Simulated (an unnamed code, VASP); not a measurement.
**Two plane-wave programs on BeI2**

```
CELL_PARAMETERS angstrom
3.78337 0.00000 0.00000
-1.89169 3.27649 0.00000
0.00000 0.00000 6.05761
ATOMIC_POSITIONS crystal
Be 0.00000 0.00000 0.00000
I 0.33333 0.66667 0.76834
I 0.66667 0.33333 0.23166
```

Alike in both runs: task single point; functional PBE; k mesh 9 × 9 × 6; occupations gaussian, width 0.02 eV; no spin polarisation.

```csv
,VASP,unnamed code
version,VASP 6.6.1,unnamed code
potentials or method,"VASP PAW PBE potentials, release 64 (Be, I)","scalar-relativistic, plane waves, PAW"
plane-wave cutoff (eV),520,420
valence electrons in the cell,16,36
```

The unnamed code gave:

```
gap on the k mesh at the Fermi level (eV)       : 2.08
least direct gap on the mesh (eV)               : 2.89
pressure (GPa)                                  : 6.1
largest component of the traceless stress (GPa) : 3.34
rms of the force components (eV/Å)              : 0.379
```

Task: Estimate VASP's values.

Result: gap on the k mesh at the Fermi level (eV): 2.07; least direct gap on the mesh (eV): 2.88; pressure (GPa): 6.1; largest component of the traceless stress (GPa): 3.34; rms of the force components (eV/Å): 0.382.

Atom by atom the forces differ by 0.002 eV/Å (rms over components). The two sets of potentials don't hold the same shells in valence.

Caveats: spin-orbit coupling is left out, which moves the levels of the heavy elements; an odd mesh through Γ misses points on the zone boundary, where band edges often lie; this functional lacks dispersion, which binds the layers, so the pressure and a relaxed spacing across them are unreliable.

Run times:

|  | VASP | unnamed code |
| --- | --- | --- |
| wall time | not given | 9.9 s |
| run on | 1 core | 1 thread |
| processor | AMD EPYC 7R43 (Zen 3) | not recorded |
| launch command | `mpirun -np 1 vasp_std > vasp.out` | `dft run input.yaml --threads 1 --pin off --max-ram 1331MiB --backend cpu --events-out ev --progress --plain --runs-dir out` |

Each time is that of a single run on a host shared with other jobs, which can slow it. A time includes anything else that the run computed. The unnamed code was a development build. These times show the scale of the cost.
